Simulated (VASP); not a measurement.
# HfBrN (Pmmn) in VASP: single point with LDA

Aim: the single point of HfBrN with LDA.

Everything below comes from runs of VASP 6.6.1. Logs are shortened: lines on timing, memory, paths and dates and some standing lists are left out, and cuts for length are marked.

**1. The cell of the first run**

Symmetry: Pmmn, No. 59, orthorhombic system. Conventional cell: a = 3.514 Å, b = 4.067 Å, c = 8.426 Å, α = 90.00°, β = 90.00°, γ = 90.00°. Within 2.8 Å of Hf (site symmetry mm2) lie 4 N at 2.10 to 2.11 Å and 2 Br at 2.70 Å. Br (site symmetry mm2) has 2 Hf at 2.70 Å and 5 N at 3.21 to 3.73 Å and 6 Br at 3.51 to 3.76 Å within 3.8 Å. N (site symmetry mm2) has 4 Hf at 2.10 to 2.11 Å and 4 N at 2.76 Å within 2.8 Å.

**2. Single point, LDA**

The input, INCAR:

```
ALGO = Normal ; EDIFF = 1E-6
ENCUT = 520 ; ISIF = 2
ISMEAR = -1 ; LASPH = T
LCHARG = F ; LREAL = F
LWAVE = F ; NBANDS = 31
NELM = 100 ; PREC = Accurate
SIGMA = 0.01
```

The input, KPOINTS:

```
k-points
0
Gamma
  8 7 3
```

The input, POSCAR:

```
HfBrN
1.0
    3.5136938722      0.0000000000      0.0000000000
    0.0000000000      4.0665416756      0.0000000000
    0.0000000000      0.0000000000      8.4264323129
Hf Br N
2 2 2
Direct
    0.5000000000      0.0000000000      0.1011131066
    0.0000000000      0.5000000000      0.8988868934
    0.5000000000      0.5000000000      0.6559998369
    0.0000000000      0.0000000000      0.3440001631
    0.5000000000      0.5000000000      0.0363525576
    0.0000000000      0.0000000000      0.9636474424
```

Potentials or basis: VASP PAW LDA potentials, release 64 (Hf_pv, Br, N).

Command:

```
cat potpaw_LDA.64/Hf_pv/POTCAR potpaw_LDA.64/Br/POTCAR potpaw_LDA.64/N/POTCAR > POTCAR
mpirun -np 1 vasp_std > vasp.out
```

OUTCAR:

```text
EDIFF = 1E-6
   ENCUT = 520
   ISIF = 2
   ISMEAR = -1
   LASPH = T
   LREAL = F
   NELM = 100
   PREC = Accurate

 ion  position               nearest neighbor table
   1  0.500  0.000  0.101-   6 2.10   6 2.10   5 2.11   5 2.11   4 2.70   4 2.70   2 3.18   2 3.18
                             2 3.18   2 3.18
   2  0.000  0.500  0.899-   5 2.10   5 2.10   6 2.11   6 2.11   3 2.70   3 2.70   1 3.18   1 3.18
                             1 3.18   1 3.18
   3  0.500  0.500  0.656-   2 2.70   2 2.70
   4  0.000  0.000  0.344-   1 2.70   1 2.70
   5  0.500  0.500  0.036-   2 2.10   2 2.10   1 2.11   1 2.11
   6  0.000  0.000  0.964-   1 2.10   1 2.10   2 2.11   2 2.11

  LATTYP: Found a simple orthorhombic cell.
 ALAT       =     3.5136938722
 B/A-ratio  =     1.1573409134
 C/A-ratio  =     2.3981691688

  Lattice vectors:

 A1 = (   3.5136938722,   0.0000000000,   0.0000000000)
 A2 = (   0.0000000000,   4.0665416756,   0.0000000000)
 A3 = (   0.0000000000,   0.0000000000,   8.4264323129)

Analysis of symmetry for initial positions (statically):
=====================================================================
 Subroutine PRICEL returns:
 Original cell was already a primitive cell.

 Routine SETGRP: Setting up the symmetry group for a
 simple orthorhombic supercell.

 Subroutine GETGRP returns: Found  8 space group operations
 (whereof  4 operations were pure point group operations)
 out of a pool of  8 trial point group operations.

The static configuration has the point symmetry C_2v.
 The point group associated with its full space group is D_2h.

Analysis of symmetry for dynamics (positions and initial velocities):
=====================================================================
 Subroutine PRICEL returns:
 Original cell was already a primitive cell.

 Routine SETGRP: Setting up the symmetry group for a
 simple orthorhombic supercell.

 Subroutine GETGRP returns: Found  8 space group operations
 (whereof  4 operations were pure point group operations)
 out of a pool of  8 trial point group operations.

The dynamic configuration has the point symmetry C_2v.
 The point group associated with its full space group is D_2h.

 Subroutine INISYM returns: Found  8 space group operations
 (whereof  4 operations are pure point group operations),
 and found     1 'primitive' translations

[... 98 lines left out ...]
   LSORBIT =      F    spin-orbit coupling
   LASPH  =      T    aspherical Exc in radial PAW
   ENCUT  =  520.0 eV  38.22 Ry    6.18 a.u.   6.53  7.56 15.67*2*pi/ulx,y,z
   NELM   =    100;   NELMIN=  2; NELMDL= -5     # of ELM steps
   EDIFF  = 0.1E-05   stopping-criterion for ELM
   LREAL  =      F    real-space projection
   EDIFFG = 0.1E-04   stopping-criterion for IOM
   NSW    =      0    number of steps for IOM
   IBRION =     -1    ionic relax: 0-MD 1-quasi-New 2-CG
   NFREE  =      0    steps in history (QN), initial steepest desc. (CG)
   ISIF   =      2    stress and relaxation
   ISYM   =      2    0-nonsym 1-usesym 2-fastsym
   POTIM  = 0.5000    time-step for ionic-motion
   TEBEG  =    0.0;   TEEND  =   0.0 temperature during run
   PSTRESS=    0.0 pullay stress
   NELECT =      44.0000    total number of electrons
   NUPDOWN=      -1.0000    fix difference up-down
   EMIN   =  10.00;   EMAX   =-10.00  energy-range for DOS
   EFERMI =   0.00;   METHOD = LEGACY
   ISMEAR =    -1;   SIGMA  =   0.01  broadening in eV -4-tet -1-fermi 0-gaus
   EFERMI_NEDOS =   21; number of points for ismear=-14 and -15
   IALGO  =     38    algorithm
   IMIX   =      4    mixing-type and parameters
     AMIX     =   0.40;   BMIX     =  1.00
     AMIX_MAG =   1.60;   BMIX_MAG =  1.00
  volume/ion in A,a.u.               =      20.07       135.42
  Fermi-wavevector in a.u.,A,eV,Ry     =   1.170437  2.211805 18.638935  1.369923
  Thomas-Fermi vector in A             =   2.306896
   LORBIT       =      0    0 simple, 1 ext, 2 COOP (PROOUT), +10 PAW based schemes
   GGA     = CA    functional components
   LHFCALC =     F    Hartree Fock is set to
   AEXX    =    0.0000 exact exchange contribution
   IVDW    =     0    specifies the selected vdW correction
   LEPSILON=     F    determine dielectric tensor
   LRPA    =     F    only Hartree local field effects (RPA)
 non-spin polarized calculation
  energy-cutoff  :      520.00
  volume of cell :      120.40
 maximum number of plane-waves:      3263
 NGX is ok and might be reduce to    28
   NGX = 13   NGY = 15   NGZ = 31

 number of electron      43.9999997 magnetization

 Free energy of the ion-electron system (eV)
  ---------------------------------------------------
  ext. energy  EPLUGINS =         0.00000000
  ---------------------------------------------------
  free energy    TOTEN  =       -54.56427274 eV

  energy without entropy =      -54.56427274  energy(sigma->0) =      -54.56427274

 E-fermi :   2.4773     XC(G=0):  -9.9785

 val. band max:        2.2737927453   @ k =   0.0000   0.0000   0.0000
 cond. band min:       4.2564419044   @ k =   0.0000   0.0000   0.0000
 fundamental gap:      1.9826491591
 Fermi energy:         2.4772684099

 k-point     1 :       0.0000    0.0000    0.0000
  band No.  band energies     occupation
      1     -27.8500      2.00000
      2     -27.7625      2.00000
      3     -27.6410      2.00000
      4     -27.5803      2.00000
      5     -27.4046      2.00000
      6     -27.3995      2.00000
[... 805 lines left out ...]
     30       8.7852      0.00000
     31       9.0241      0.00000

 [... further k-points ...]
[... 5 lines left out ...]
  --------------------------------------------------------------------------------------
  -------------------------------------------------------------------------------------
  Total       -0.3972747     -0.4491304     -0.3045341      0.0000000      0.0000000      0.0000000
  in kB       -5.2865038     -5.9765445     -4.0524117      0.0000000      0.0000000      0.0000000
  external PRESSURE =      -5.1051534 kB  Pullay stress =       0.0000000 kB

 VOLUME and BASIS-vectors are now :
 -----------------------------------------------------------------------------
  energy-cutoff  :      520.00
  volume of cell :      120.40
      direct lattice vectors                 reciprocal lattice vectors
     3.513693872  0.000000000  0.000000000     0.284600775  0.000000000  0.000000000
     0.000000000  4.066541676  0.000000000     0.000000000  0.245909197  0.000000000
     0.000000000  0.000000000  8.426432313     0.000000000  0.000000000  0.118674187

 POSITION                                       TOTAL-FORCE (eV/Angst)
 -----------------------------------------------------------------------------------
      1.75685      0.00000      0.85202         0.000000      0.000000     -0.079995
      0.00000      2.03327      7.57441         0.000000      0.000000      0.079995
      1.75685      2.03327      5.52774         0.000000      0.000000      0.019941
      0.00000      0.00000      2.89869         0.000000      0.000000     -0.019941
      1.75685      2.03327      0.30632         0.000000      0.000000     -0.037909
      0.00000      0.00000      8.12011         0.000000      0.000000      0.037909
 -----------------------------------------------------------------------------------
    total drift:                                0.000000      0.000000      0.000000

  FREE ENERGIE OF THE ION-ELECTRON SYSTEM (eV)
  ---------------------------------------------------
  free  energy   TOTEN  =       -54.5642727383 eV

  energy  without entropy=      -54.5642727383  energy(sigma->0) =      -54.56427274
```

OSZICAR:

```text
N       E                     dE             d eps       ncg     rms          rms(c)
DAV:   1     0.243850200424E+03    0.24385E+03   -0.21969E+04  2496   0.129E+03
DAV:   2    -0.450895825901E+02   -0.28894E+03   -0.27770E+03  3100   0.312E+02
DAV:   3    -0.636842129471E+02   -0.18595E+02   -0.18422E+02  3144   0.687E+01
DAV:   4    -0.639930230391E+02   -0.30881E+00   -0.30837E+00  3252   0.964E+00
DAV:   5    -0.639979706214E+02   -0.49476E-02   -0.49467E-02  3209   0.115E+00    0.874E+01
DAV:   6    -0.548905695092E+02    0.91074E+01   -0.43675E+01  2844   0.295E+01    0.607E+01
DAV:   7    -0.546747821095E+02    0.21579E+00   -0.37470E+00  3014   0.103E+01    0.193E+01
DAV:   8    -0.545697419521E+02    0.10504E+00   -0.43045E-01  3539   0.368E+00    0.336E+00
DAV:   9    -0.545668033050E+02    0.29386E-02   -0.11912E-01  3013   0.167E+00    0.254E+00
DAV:  10    -0.545643402410E+02    0.24631E-02   -0.11742E-02  3189   0.548E-01    0.515E-01
DAV:  11    -0.545644533899E+02   -0.11315E-03   -0.11995E-03  3091   0.169E-01    0.654E-01
DAV:  12    -0.545643050798E+02    0.14831E-03   -0.16640E-03  2963   0.178E-01    0.109E-01
DAV:  13    -0.545642724714E+02    0.32608E-04   -0.23804E-04  3201   0.762E-02    0.239E-02
DAV:  14    -0.545642727138E+02   -0.24233E-06   -0.21936E-05  3059   0.209E-02    0.183E-02
DAV:  15    -0.545642727383E+02   -0.24585E-07   -0.22589E-06  2551   0.736E-03
   1 F= -.54564273E+02 E0= -.54564273E+02  d E =-.432596E-11
```

It took 2.7 min on 1 thread of Intel Xeon Platinum 8375C at 2.90GHz (Ice Lake), shared host; peak memory 0.27 GiB.

Results:

```
Free energy            : -54.5643 eV
Pressure               : -0.5 GPa
Largest force          : 0.080 eV/Å
Band gap on the k mesh : 1.98 eV
```

Forces on the atoms (eV/Å):
```
Hf   0.000  0.000 -0.080
Hf   0.000  0.000  0.080
Br   0.000  0.000  0.020
Br   0.000  0.000 -0.020
N    0.000  0.000 -0.038
N    0.000  0.000  0.038
```

Caveat: spin-orbit coupling is left out, which moves the levels of the heavy elements; an odd mesh through Γ misses points on the zone boundary, where band edges can lie.
